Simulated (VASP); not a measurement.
# YbAg (P4/mmm) in VASP: further runs, part 3 of 3

VASP 6.6.1.

### 4 Single point, PBEsol

This run uses another cell than the first one, of 27.44 Å³/atom.

Contents of INCAR:

```
PREC = Accurate
ENCUT = 520
EDIFF = 1E-6
ISMEAR = -1
SIGMA = 0.1
LREAL = F
LASPH = T
NELM = 80
ALGO = Normal
ISIF = 2
LWAVE = F
LCHARG = F
GGA = PS
NBANDS = 24
```

Contents of KPOINTS:

```
Automatic mesh
0
Gamma
  9 9 9
```

Contents of POSCAR:

```
YbAg
1.0
    3.8626350000      0.0000000000      0.0000000000
    0.0000000000      3.8626350000      0.0000000000
    0.0000000000      0.0000000000      3.6787000000
Yb Ag
1 1
Direct
    0.5000000000      0.5000000000      0.5000000000
    0.0000000000      0.0000000000      0.0000000000
```

Potentials or basis: VASP PAW PBE potentials, release 64 (Yb, Ag).

The run is started by

```bash
$ cat potpaw_PBE.64/Yb/POTCAR potpaw_PBE.64/Ag/POTCAR > POTCAR
$ mpirun -np 1 vasp_std > vasp.out
```

OUTCAR:

```text
PREC = Accurate
   ENCUT = 520
   EDIFF = 1E-6
   ISMEAR = -1
   LREAL = F
   LASPH = T
   NELM = 80
   ISIF = 2
   GGA = PS

 ion  position               nearest neighbor table
   1  0.500  0.500  0.500-   2 3.29   2 3.29   2 3.29   2 3.29   2 3.29   2 3.29   2 3.29   2 3.29

   2  0.000  0.000  0.000-   1 3.29   1 3.29   1 3.29   1 3.29   1 3.29   1 3.29   1 3.29   1 3.29

  LATTYP: Found a simple tetragonal cell.
 ALAT       =     3.8626350000
 C/A-ratio  =     0.9523809524

  Lattice vectors:

 A1 = (   3.8626350000,   0.0000000000,   0.0000000000)
 A2 = (   0.0000000000,   3.8626350000,   0.0000000000)
 A3 = (   0.0000000000,   0.0000000000,   3.6787000000)

Analysis of symmetry for initial positions (statically):
=====================================================================
 Subroutine PRICEL returns:
 Original cell was already a primitive cell.

 Routine SETGRP: Setting up the symmetry group for a
 simple tetragonal supercell.

 Subroutine GETGRP returns: Found 16 space group operations
 (whereof 16 operations were pure point group operations)
 out of a pool of 16 trial point group operations.

The static configuration has the point symmetry D_4h.

Analysis of symmetry for dynamics (positions and initial velocities):
=====================================================================
 Subroutine PRICEL returns:
 Original cell was already a primitive cell.

 Routine SETGRP: Setting up the symmetry group for a
 simple tetragonal supercell.

 Subroutine GETGRP returns: Found 16 space group operations
 (whereof 16 operations were pure point group operations)
 out of a pool of 16 trial point group operations.

The dynamic configuration has the point symmetry D_4h.

 Subroutine INISYM returns: Found 16 space group operations
 (whereof 16 operations are pure point group operations),
 and found     1 'primitive' translations

----------------------------------------------------------------------------------------

                                     Primitive cell

  volume of cell :      54.8860

  direct lattice vectors                    reciprocal lattice vectors
     3.862635000  0.000000000  0.000000000     0.258890628  0.000000000  0.000000000
     0.000000000  3.862635000  0.000000000     0.000000000  0.258890628  0.000000000
     0.000000000  0.000000000  3.678700000     0.000000000  0.000000000  0.271835159

  length of vectors
     3.862635000  3.862635000  3.678700000     0.258890628  0.258890628  0.271835159

  position of ions in fractional coordinates (direct lattice)
     0.500000000  0.500000000  0.500000000
     0.000000000  0.000000000  0.000000000

  ion indices of the primitive-cell ions
   primitive index   ion index
                 1           1
                 2           2

----------------------------------------------------------------------------------------

 KPOINTS: Automatic mesh

Automatic generation of k-mesh.
 Grid dimensions read from file:
 generate k-points for:    9    9    9

 Generating k-lattice:

  Cartesian coordinates                     Fractional coordinates (reciprocal lattice)
     0.028765625  0.000000000  0.000000000     0.111111111  0.000000000  0.000000000
     0.000000000  0.028765625  0.000000000     0.000000000  0.111111111  0.000000000
     0.000000000  0.000000000  0.030203907     0.000000000  0.000000000  0.111111111

  Length of vectors
     0.028765625  0.028765625  0.030203907

  Shift w.r.t. Gamma in fractional coordinates (k-lattice)
     0.000000000  0.000000000  0.000000000

 Subroutine IBZKPT returns following result:
 ===========================================

 Found     75 irreducible k-points:

 Following reciprocal coordinates:
            Coordinates               Weight
  0.000000  0.000000  0.000000      1.000000
  0.111111  0.000000  0.000000      4.000000
  0.222222  0.000000  0.000000      4.000000
  0.333333  0.000000  0.000000      4.000000
  0.444444  0.000000  0.000000      4.000000
  0.111111  0.111111  0.000000      4.000000
[... 16 lines left out ...]
  0.333333  0.111111  0.111111     16.000000
  0.444444  0.111111  0.111111     16.000000
 [... further k-points ...]
   k-points           NKPTS =     75   k-points in BZ     NKDIM =     75   number of bands    NBANDS=     24
   number of dos      NEDOS =    301   number of ions     NIONS =      2
   total plane-waves  NPLWV =  25200
   dimension x,y,z NGX =    30 NGY =   30 NGZ =   28
   dimension x,y,z NGXF=    60 NGYF=   60 NGZF=   56
   ions per type =               1   1
   NGX,Y,Z   is equivalent  to a cutoff of  12.91, 12.91, 12.65 a.u.
   NGXF,Y,Z  is equivalent  to a cutoff of  25.82, 25.82, 25.31 a.u.
 SYSTEM =  unknown system
   PREC   = accura    normal or accurate (medium, high low for compatibility)
   ISTART =      0    job   : 0-new  1-cont  2-samecut
   ICHARG =      2    charge: 1-file 2-atom 10-const
   ISPIN  =      1    spin polarized calculation?
   LNONCOLLINEAR =      F non collinear calculations
   LSORBIT =      F    spin-orbit coupling
   LASPH  =      T    aspherical Exc in radial PAW
   ENCUT  =  520.0 eV  38.22 Ry    6.18 a.u.   7.18  7.18  6.84*2*pi/ulx,y,z
   NELM   =     80;   NELMIN=  2; NELMDL= -5     # of ELM steps
   EDIFF  = 0.1E-05   stopping-criterion for ELM
   LREAL  =      F    real-space projection
   EDIFFG = 0.1E-04   stopping-criterion for IOM
   NSW    =      0    number of steps for IOM
   IBRION =     -1    ionic relax: 0-MD 1-quasi-New 2-CG
   NFREE  =      0    steps in history (QN), initial steepest desc. (CG)
   ISIF   =      2    stress and relaxation
   ISYM   =      2    0-nonsym 1-usesym 2-fastsym
   POTIM  = 0.5000    time-step for ionic-motion
   TEBEG  =    0.0;   TEEND  =   0.0 temperature during run
   PSTRESS=    0.0 pullay stress
   NELECT =      35.0000    total number of electrons
   NUPDOWN=      -1.0000    fix difference up-down
   EMIN   =  10.00;   EMAX   =-10.00  energy-range for DOS
   EFERMI =   0.00;   METHOD = LEGACY
   ISMEAR =    -1;   SIGMA  =   0.10  broadening in eV -4-tet -1-fermi 0-gaus
   EFERMI_NEDOS =   21; number of points for ismear=-14 and -15
   IALGO  =     38    algorithm
   IMIX   =      4    mixing-type and parameters
     AMIX     =   0.40;   BMIX     =  1.00
     AMIX_MAG =   1.60;   BMIX_MAG =  1.00
  volume/ion in A,a.u.               =      27.44       185.19
  Fermi-wavevector in a.u.,A,eV,Ry     =   1.409106  2.662824 27.015445  1.985579
  Thomas-Fermi vector in A             =   2.531196
   LORBIT       =      0    0 simple, 1 ext, 2 COOP (PROOUT), +10 PAW based schemes
   GGA     = PS    functional components
   LHFCALC =     F    Hartree Fock is set to
   AEXX    =    0.0000 exact exchange contribution
   IVDW    =     0    specifies the selected vdW correction
   LEPSILON=     F    determine dielectric tensor
   LRPA    =     F    only Hartree local field effects (RPA)
 non-spin polarized calculation
  energy-cutoff  :      520.00
  volume of cell :       54.89
 maximum number of plane-waves:      1491
 NGX is ok and might be reduce to    30
   NGX = 15   NGY = 15   NGZ = 13

 number of electron      34.9999987 magnetization

 Free energy of the ion-electron system (eV)
  ---------------------------------------------------
  ext. energy  EPLUGINS =         0.00000000
  ---------------------------------------------------
  free energy    TOTEN  =        -7.69100825 eV

  energy without entropy =       -7.56057697  energy(sigma->0) =       -7.62579261

 E-fermi :   3.3019     XC(G=0): -10.3500

 val. band max:        3.2989484245   @ k =   0.4444   0.4444   0.3333
 cond. band min:       3.3168727802   @ k =   0.3333   0.3333   0.4444
 fundamental gap:      0.0179243558
 Fermi energy:         3.3019284242

 k-point     1 :       0.0000    0.0000    0.0000
  band No.  band energies     occupation
      1     -48.4931      2.00000
      2     -20.7453      2.00000
      3     -20.7453      2.00000
      4     -20.7206      2.00000
      5      -2.5967      2.00000
      6      -1.5360      2.00000
[... 16 lines left out ...]
     23       8.9483      0.00000
     24       8.9483      0.00000
[... 598 lines left out ...]
      2     -20.8603      2.00000
      3     -20.7480      2.00000
      4     -20.7334      2.00000
      5      -1.3391      2.00000
      6      -1.2783      2.00000
[... 16 lines left out ...]
     23       9.3037      0.00000
     24      11.9479      0.00000

 [... further k-points ...]

------------------------ aborting loop because EDIFF is reached ----------------------------------------

  FORCE on cell =-STRESS in cart. coord.  units (eV):
  Direction    XX          YY          ZZ          XY          YZ          ZX
  --------------------------------------------------------------------------------------
  -------------------------------------------------------------------------------------
  Total       -2.3791378     -2.3791378     -1.9785506      0.0000000      0.0000000      0.0000000
  in kB      -69.4493941    -69.4493941    -57.7558579      0.0000000      0.0000000      0.0000000
  external PRESSURE =     -65.5515487 kB  Pullay stress =       0.0000000 kB

 VOLUME and BASIS-vectors are now :
 -----------------------------------------------------------------------------
  energy-cutoff  :      520.00
  volume of cell :       54.89
      direct lattice vectors                 reciprocal lattice vectors
     3.862635000  0.000000000  0.000000000     0.258890628  0.000000000  0.000000000
     0.000000000  3.862635000  0.000000000     0.000000000  0.258890628  0.000000000
     0.000000000  0.000000000  3.678700000     0.000000000  0.000000000  0.271835159

 POSITION                                       TOTAL-FORCE (eV/Angst)
 -----------------------------------------------------------------------------------
      1.93132      1.93132      1.83935         0.000000      0.000000      0.000000
      0.00000      0.00000      0.00000         0.000000      0.000000      0.000000
 -----------------------------------------------------------------------------------
    total drift:                                0.000000      0.000000      0.000000

  FREE ENERGIE OF THE ION-ELECTRON SYSTEM (eV)
  ---------------------------------------------------
  free  energy   TOTEN  =        -7.6910082453 eV

  energy  without entropy=       -7.5605769700  energy(sigma->0) =       -7.62579261
```

OSZICAR:

```text
N       E                     dE             d eps       ncg     rms          rms(c)
DAV:   1     0.216504576547E+03    0.21650E+03   -0.12902E+04  5256   0.927E+03
DAV:   2     0.190685744160E+02   -0.19744E+03   -0.18752E+03  5040   0.907E+02
[... 21 lines left out ...]
DAV:  24    -0.769115425423E+01    0.90198E-04   -0.36549E-04  6488   0.407E-01    0.460E-01
DAV:  25    -0.769118982860E+01   -0.35574E-04   -0.16404E-04  5808   0.364E-01    0.627E-01
DAV:  26    -0.769104093971E+01    0.14889E-03   -0.18903E-04  5360   0.107E+00    0.408E-01
DAV:  27    -0.769101080762E+01    0.30132E-04   -0.57922E-05  5992   0.214E-01    0.186E-01
DAV:  28    -0.769100806702E+01    0.27406E-05   -0.89248E-06  5512   0.808E-02    0.305E-02
DAV:  29    -0.769100824526E+01   -0.17824E-06   -0.59985E-07  2800   0.282E-02
   1 F= -.76910082E+01 E0= -.76257926E+01  d E =-.130431E+00
```

stdout:

```text
POSCAR found type information on POSCAR YbAg
 POSCAR found :  2 types and       2 ions
 scaLAPACK will be used
 -----------------------------------------------------------------------------
|                                                                             |
|                                                                             |
|     You enforced a specific xc type in the INCAR file but a different       |
|     I HOPE YOU KNOW WHAT YOU ARE DOING!                                     |
|                                                                             |
 -----------------------------------------------------------------------------

 LDA part: xc-table for (Slater+PW92), standard interpolation
 POSCAR, INCAR and KPOINTS ok, starting setup
 FFT: planning ... GRIDC
 FFT: planning ... GRID_SOFT
 FFT: planning ... GRID
 WAVECAR not read
 entering main loop
```

It took 9.7 min on 1 thread of Intel Xeon 8259CL, shared host; peak memory 0.26 GiB.

Results:

```
Free energy            : -7.6910 eV
Pressure               : -6.6 GPa
Band gap on the k mesh : zero (an odd number of electrons rules out a gap without spin polarisation)
```

Stress tensor (GPa, compression positive):
```
-6.94  0.00  0.00
 0.00 -6.94  0.00
 0.00  0.00 -5.78
```

Caveat: the cell stands under tension; the PAW data sets were made with another functional, which shifts forces and pressure a little; spin-orbit coupling is left out, which moves the levels of the heavy elements.

### 5 Summary

```tsv
cell	gap on the mesh (eV)	pressure (GPa)
a = 3.587, b = 3.587, c = 3.679 Å, 2 atoms	none	-1.7
a = 3.771, b = 3.771, c = 3.679 Å, 2 atoms	none	-5.7
a = 3.863, b = 3.863, c = 3.679 Å, 2 atoms	none	-6.6
```

Alike in all rows: task single point; level PBEsol; potentials or basis VASP PAW PBE potentials, release 64 (Yb, Ag); no spin polarisation; k mesh 9 × 9 × 9; cutoff (eV) 520; smearing fermi-dirac 0.1 eV.

Caveats: the PAW data sets were made with another functional, which shifts forces and pressure a little; spin-orbit coupling is left out, which moves the levels of the heavy elements; the cell stands under tension (at least some runs).

Total energies depend on the potentials used, so only differences within one code and one set of settings carry meaning.
